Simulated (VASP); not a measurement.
# GaBi in VASP: a series of runs

One slab, GaBi, is run at these levels: PBEsol, RPBE; tasks: work function.

Program: VASP 6.6.1. These are calculated values, not measurements. Logs are shortened: lines on timing, memory, paths and dates and some standing lists are left out, and cuts for length are marked.

## Step 1: The structure

The cell holds a slab with vacuum, 6 atoms: a = 4.501 Å, b = 4.501 Å, c = 23.269 Å, α = 90.00°, β = 90.00°, γ = 120.00°.

## Step 2: Work function, PBEsol

INCAR

```
SYSTEM = GaBi
PREC = Accurate
ENCUT = 520
EDIFF = 1E-7
ISMEAR = -1
SIGMA = 0.05
LREAL = .FALSE.
LASPH = .TRUE.
NELM = 60
ALGO = Fast
ISIF = 2
LWAVE = .FALSE.
LCHARG = .TRUE.
LDIPOL = .TRUE.
IDIPOL = 3
DIPOL = 0.5 0.5 0.500
GGA = PS
LELF = .TRUE.
LVHAR = .TRUE.
LVACPOTAV = .TRUE.
```

KPOINTS

```
regular mesh
0
G
  5 5 1
  0 0 0
```

POSCAR

```
GaBi
1.0
    4.5009669468      0.0000000000      0.0000000000
   -2.2504834734      3.8979517175      0.0000000000
    0.0000000000      0.0000000000     23.2688042766
Bi Ga
3 3
Direct
    0.3333333333      0.6666666667      0.3223199573
    0.6666666667      0.3333333333      0.4802577730
    0.0000000000      0.0000000000      0.6381955888
    0.6666666667      0.3333333333      0.3618044112
    0.0000000000      0.0000000000      0.5197422270
    0.3333333333      0.6666666667      0.6776800427
```

Potentials or basis: VASP PAW PBE potentials, release 64 (Bi_d, Ga_d).

Run with:

```sh
cat potpaw_PBE.64/Bi_d/POTCAR potpaw_PBE.64/Ga_d/POTCAR > POTCAR
mpirun -np 1 vasp_std > vasp.out
```

OUTCAR:

```text
SYSTEM = GaBi
   PREC = Accurate
   ENCUT = 520
   EDIFF = 1E-7
   ISMEAR = -1
   LREAL = .FALSE.
   LASPH = .TRUE.
   NELM = 60
   ISIF = 2
   GGA = PS

 ion  position               nearest neighbor table
   1  0.333  0.667  0.322-   4 2.76   4 2.76   4 2.76
   2  0.667  0.333  0.480-   4 2.76   5 2.76   5 2.76   5 2.76
   3  0.000  0.000  0.638-   6 2.76   5 2.76   6 2.76   6 2.76
   4  0.667  0.333  0.362-   1 2.76   1 2.76   2 2.76   1 2.76
   5  0.000  0.000  0.520-   3 2.76   2 2.76   2 2.76   2 2.76
   6  0.333  0.667  0.678-   3 2.76   3 2.76   3 2.76

  LATTYP: Found a hexagonal cell.
 ALAT       =     4.5009669468
 C/A-ratio  =     5.1697345374

  Lattice vectors:

 A1 = (   4.5009669468,   0.0000000000,   0.0000000000)
 A2 = (  -2.2504834734,   3.8979517175,   0.0000000000)
 A3 = (   0.0000000000,   0.0000000000,  23.2688042766)

Analysis of symmetry for initial positions (statically):
=====================================================================
 Subroutine PRICEL returns:
 Original cell was already a primitive cell.

 Routine SETGRP: Setting up the symmetry group for a
 hexagonal supercell.

 Subroutine GETGRP returns: Found  6 space group operations
 (whereof  6 operations were pure point group operations)
 out of a pool of 24 trial point group operations.

The static configuration has the point symmetry C_3v.

Analysis of symmetry for dynamics (positions and initial velocities):
=====================================================================
 Subroutine PRICEL returns:
 Original cell was already a primitive cell.

 Routine SETGRP: Setting up the symmetry group for a
 hexagonal supercell.

 Subroutine GETGRP returns: Found  6 space group operations
 (whereof  6 operations were pure point group operations)
 out of a pool of 24 trial point group operations.

The dynamic configuration has the point symmetry C_3v.

 Subroutine INISYM returns: Found  6 space group operations
 (whereof  6 operations are pure point group operations),
 and found     1 'primitive' translations

----------------------------------------------------------------------------------------

                                     Primitive cell

  volume of cell :     408.2407

  direct lattice vectors                    reciprocal lattice vectors
     4.500966947  0.000000000  0.000000000     0.222174482  0.128272497  0.000000000
    -2.250483473  3.897951717  0.000000000     0.000000000  0.256544994  0.000000000
     0.000000000  0.000000000 23.268804277     0.000000000  0.000000000  0.042975994

  length of vectors
     4.500966947  4.500966947 23.268804277     0.256544994  0.256544994  0.042975994

  position of ions in fractional coordinates (direct lattice)
     0.333333333  0.666666667  0.322319957
     0.666666667  0.333333333  0.480257773
     0.000000000  0.000000000  0.638195589
     0.666666667  0.333333333  0.361804411
     0.000000000  0.000000000  0.519742227
     0.333333333  0.666666667  0.677680043

  ion indices of the primitive-cell ions
   primitive index   ion index
                 1           1
                 2           2
                 3           3
                 4           4
                 5           5
                 6           6

----------------------------------------------------------------------------------------

 KPOINTS: regular mesh

Automatic generation of k-mesh.
 Grid dimensions read from file:
 generate k-points for:    5    5    1

 Generating k-lattice:

  Cartesian coordinates                     Fractional coordinates (reciprocal lattice)
     0.044434896  0.025654499  0.000000000     0.200000000 -0.000000000  0.000000000
     0.000000000  0.051308999  0.000000000     0.000000000  0.200000000  0.000000000
     0.000000000  0.000000000  0.042975994     0.000000000  0.000000000  1.000000000

  Length of vectors
     0.051308999  0.051308999  0.042975994

  Shift w.r.t. Gamma in fractional coordinates (k-lattice)
     0.000000000  0.000000000  0.000000000

 Subroutine IBZKPT returns following result:
 ===========================================

 Found      5 irreducible k-points:

 Following reciprocal coordinates:
            Coordinates               Weight
  0.000000  0.000000  0.000000      1.000000
  0.200000  0.000000  0.000000      6.000000
  0.400000 -0.000000  0.000000      6.000000
  0.200000  0.200000  0.000000      6.000000
  0.400000  0.200000  0.000000      6.000000
   k-points           NKPTS =      5   k-points in BZ     NKDIM =      5   number of bands    NBANDS=     50
   number of dos      NEDOS =    301   number of ions     NIONS =      6
   total plane-waves  NPLWV = 233280
   dimension x,y,z NGX =    36 NGY =   36 NGZ =  180
   dimension x,y,z NGXF=    72 NGYF=   72 NGZF=  360
   ions per type =               3   3
   NGX,Y,Z   is equivalent  to a cutoff of  13.30, 13.30, 12.86 a.u.
   NGXF,Y,Z  is equivalent  to a cutoff of  26.59, 26.59, 25.72 a.u.
 SYSTEM =  GaBi
   PREC   = accura    normal or accurate (medium, high low for compatibility)
   ISTART =      0    job   : 0-new  1-cont  2-samecut
   ICHARG =      2    charge: 1-file 2-atom 10-const
   ISPIN  =      1    spin polarized calculation?
   LNONCOLLINEAR =      F non collinear calculations
   LSORBIT =      F    spin-orbit coupling
   LASPH  =      T    aspherical Exc in radial PAW
   ENCUT  =  520.0 eV  38.22 Ry    6.18 a.u.   8.37  8.37 43.26*2*pi/ulx,y,z
   NELM   =     60;   NELMIN=  2; NELMDL= -5     # of ELM steps
   EDIFF  = 0.1E-06   stopping-criterion for ELM
   LREAL  =      F    real-space projection
   EDIFFG = 0.1E-05   stopping-criterion for IOM
   NSW    =      0    number of steps for IOM
   IBRION =     -1    ionic relax: 0-MD 1-quasi-New 2-CG
   NFREE  =      0    steps in history (QN), initial steepest desc. (CG)
   ISIF   =      2    stress and relaxation
   ISYM   =      2    0-nonsym 1-usesym 2-fastsym
   POTIM  = 0.5000    time-step for ionic-motion
   TEBEG  =    0.0;   TEEND  =   0.0 temperature during run
   PSTRESS=    0.0 pullay stress
   NELECT =      84.0000    total number of electrons
   NUPDOWN=      -1.0000    fix difference up-down
   EMIN   =  10.00;   EMAX   =-10.00  energy-range for DOS
   EFERMI =   0.00;   METHOD = LEGACY
   ISMEAR =    -1;   SIGMA  =   0.05  broadening in eV -4-tet -1-fermi 0-gaus
   EFERMI_NEDOS =   21; number of points for ismear=-14 and -15
   IALGO  =     68    algorithm
   IMIX   =      4    mixing-type and parameters
     AMIX     =   0.40;   BMIX     =  1.00
     AMIX_MAG =   1.60;   BMIX_MAG =  1.00
  volume/ion in A,a.u.               =      68.04       459.16
  Fermi-wavevector in a.u.,A,eV,Ry     =   0.966487  1.826395 12.709151  0.934096
  Thomas-Fermi vector in A             =   2.096292
   LORBIT       =      0    0 simple, 1 ext, 2 COOP (PROOUT), +10 PAW based schemes
   GGA     = PS    functional components
   LHFCALC =     F    Hartree Fock is set to
   AEXX    =    0.0000 exact exchange contribution
   IVDW    =     0    specifies the selected vdW correction
   LEPSILON=     F    determine dielectric tensor
   LRPA    =     F    only Hartree local field effects (RPA)
 non-spin polarized calculation
 RMM-DIIS sequential band-by-band and
  energy-cutoff  :      520.00
  volume of cell :      408.24
 maximum number of plane-waves:     11085
 NGX is ok and might be reduce to    36
   NGX = 17   NGY = 17   NGZ = 87

 dipolmoment           0.000000      0.000000      0.005765 electrons x Angstroem

 number of electron      84.0000002 magnetization

 dipolmoment           0.000000      0.000000     -0.100876 electrons x Angstroem

 Free energy of the ion-electron system (eV)
  ---------------------------------------------------
  ext. energy  EPLUGINS =         0.00000000
  ---------------------------------------------------
  free energy    TOTEN  =       -21.16986719 eV

  energy without entropy =      -21.14889514  energy(sigma->0) =      -21.15938117

 E-fermi :  -0.2581     XC(G=0):  -4.8544

 val. band max:       -0.3909012966   @ k =   0.0000   0.0000   0.0000
 cond. band min:      -0.1871086581   @ k =   0.4000   0.2000   0.0000
 fundamental gap:      0.2037926385
 Fermi energy:        -0.2580601726

 k-point     1 :       0.0000    0.0000    0.0000
  band No.  band energies     occupation
      1     -22.9278      2.00000
      2     -22.8897      2.00000
      3     -22.8897      2.00000
      4     -22.8611      2.00000
      5     -22.8611      2.00000
      6     -22.6541      2.00000
[... 42 lines left out ...]
     49       3.4561      0.00000
     50       3.6541      0.00000

 k-point     2 :       0.2000    0.0000    0.0000
  band No.  band energies     occupation
      1     -22.9257      2.00000
      2     -22.8913      2.00000
      3     -22.8888      2.00000
      4     -22.8615      2.00000
      5     -22.8581      2.00000
      6     -22.6521      2.00000
[... 42 lines left out ...]
     49       3.5891      0.00000
     50       3.8088      0.00000

 k-point     3 :       0.4000   -0.0000    0.0000
  band No.  band energies     occupation
      1     -22.9226      2.00000
      2     -22.8937      2.00000
      3     -22.8878      2.00000
      4     -22.8619      2.00000
      5     -22.8527      2.00000
      6     -22.6494      2.00000
[... 42 lines left out ...]
     49       4.1510      0.00000
     50       4.4403      0.00000

 k-point     4 :       0.2000    0.2000    0.0000
  band No.  band energies     occupation
      1     -22.9229      2.00000
      2     -22.8927      2.00000
      3     -22.8885      2.00000
      4     -22.8608      2.00000
      5     -22.8549      2.00000
      6     -22.6494      2.00000
[... 42 lines left out ...]
     49       3.5319      0.00000
     50       4.1622      0.00000

 k-point     5 :       0.4000    0.2000    0.0000
  band No.  band energies     occupation
      1     -22.9212      2.00000
      2     -22.8933      2.00000
      3     -22.8888      2.00000
      4     -22.8596      2.00000
      5     -22.8538      2.00000
      6     -22.6477      2.00000
[... 42 lines left out ...]
     49       4.0052      0.00000
     50       4.0595      0.00000

------------------------ aborting loop because EDIFF is reached ----------------------------------------

  FORCE on cell =-STRESS in cart. coord.  units (eV):
  Direction    XX          YY          ZZ          XY          YZ          ZX
  --------------------------------------------------------------------------------------
  -------------------------------------------------------------------------------------
  Total       -1.0178734     -1.0178734      0.3949723      0.0000000      0.0000000      0.0000000
  in kB       -3.9947352     -3.9947352      1.5501040      0.0000000      0.0000000      0.0000000
  external PRESSURE =      -2.1464555 kB  Pullay stress =       0.0000000 kB

 VOLUME and BASIS-vectors are now :
 -----------------------------------------------------------------------------
  energy-cutoff  :      520.00
  volume of cell :      408.24
      direct lattice vectors                 reciprocal lattice vectors
     4.500966947  0.000000000  0.000000000     0.222174482  0.128272497  0.000000000
    -2.250483473  3.897951717  0.000000000     0.000000000  0.256544994  0.000000000
     0.000000000  0.000000000 23.268804277     0.000000000  0.000000000  0.042975994

 POSITION                                       TOTAL-FORCE (eV/Angst)
 -----------------------------------------------------------------------------------
     -0.00000      2.59863      7.50000         0.000000     -0.000000     -0.033512
      2.25048      1.29932     11.17502         0.000000     -0.000000      0.388448
      0.00000      0.00000     14.85005         0.000000     -0.000000      0.704593
      2.25048      1.29932      8.41876        -0.000000      0.000000     -0.134754
      0.00000      0.00000     12.09378        -0.000000     -0.000000     -0.439850
     -0.00000      2.59863     15.76880        -0.000000      0.000000     -0.484924
 -----------------------------------------------------------------------------------
    total drift:                               -0.000002      0.000001      0.000563

  FREE ENERGIE OF THE ION-ELECTRON SYSTEM (eV)
  ---------------------------------------------------
  free  energy   TOTEN  =       -21.1698671932 eV

  energy  without entropy=      -21.1488951398  energy(sigma->0) =      -21.15938117

 vacuum level on the upper side and lower side of the slab         3.438         4.478
```

Wall time 6.5 min (1 thread of AMD EPYC 7R13 (Zen 3), shared host); peak memory 0.51 GiB.

Results:

```
Free energy                     : -21.1699 eV
Largest force                   : 0.705 eV/Å
Band gap on the k mesh          : none (metal or under the smearing width)
Work function of the upper face : 3.70 eV
Work function of the lower face : 4.74 eV
```

Forces on the atoms (eV/Å):
```
Bi   0.000  0.000 -0.034
Bi   0.000  0.000  0.388
Bi   0.000  0.000  0.705
Ga   0.000  0.000 -0.135
Ga   0.000  0.000 -0.440
Ga   0.000  0.000 -0.485
```

Caveat: the PAW data sets were made with another functional, which shifts forces and pressure a little; spin-orbit coupling is left out, which moves the levels of the heavy elements.

(Part 1 of 2 ends here.)
